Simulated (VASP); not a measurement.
Ba2CuHgO4: single point with PBE

The system is Ba2CuHgO4.

```
Hg Ba Cu O
1.0
     3.93371    0.00000    0.00000
     0.00000    3.93371    0.00000
     0.00000    0.00000    9.82760
Hg Ba Cu O
1 2 1 4
Direct
  0.00000 0.00000 0.00000
  0.50000 0.50000 0.30440
  0.50000 0.50000 0.69560
  0.00000 0.00000 0.50000
  0.50000 0.00000 0.50000
  0.00000 0.50000 0.50000
  0.00000 0.00000 0.20503
  0.00000 0.00000 0.79497
```

The cell comes from a database or a generator and needn't be the stable form of this composition.

* Program: VASP 6.6.1
* Task: single point
* Functional: PBE
* Potentials or basis: VASP PAW PBE potentials, release 64 (Hg, Ba_sv, Cu, O)
* Cutoff: 520 eV
* k mesh: 7 × 7 × 3
* Occupations: fermi-dirac, width 0.05 eV
* Spin: no spin polarisation

| Property | Result |
| --- | --- |
| Pressure | 0.1 GPa |
| Largest force | 0.039 eV/Å |
| Band gap on the k mesh | none (metal or under the smearing width) |

Forces in eV/Å, atoms in the order of the input:
```
Hg   0.000  0.000  0.000
Ba   0.000  0.000  0.012
Ba   0.000  0.000 -0.012
Cu   0.000  0.000  0.000
O    0.000  0.000  0.000
O    0.000  0.000  0.000
O    0.000  0.000 -0.039
O    0.000  0.000  0.039
```

Stress tensor (GPa, compression positive):
```
 0.25  0.00  0.00
 0.00  0.25  0.00
 0.00  0.00 -0.10
```

Levels at points of the mesh, in eV from the Fermi level:
```tsv
k point	band 31	band 32	band 33	band 34	band 35	band 36	band 37	band 38
(0.00, 0.00, 0.00)	-1.69	-1.69	-1.31	-1.31	0.90	3.07	3.39	4.08
```

Run time: 5.4 min on 1 thread of Intel(R) Xeon(R) Platinum 8375C CPU @ 2.90GHz (Ice Lake), on a shared host, peak memory 0.33 GiB.

Caveat: an odd number of electrons without spin polarisation forces a metal; a magnetic or distorted state may lie lower; the run has no spin polarisation; semilocal functionals often make such compounds metallic where correlation or magnetic order opens a gap, which also shifts bond lengths. With open d or f shells a metallic result of PBE can be an artefact of self-interaction; +U or a hybrid may open a gap.
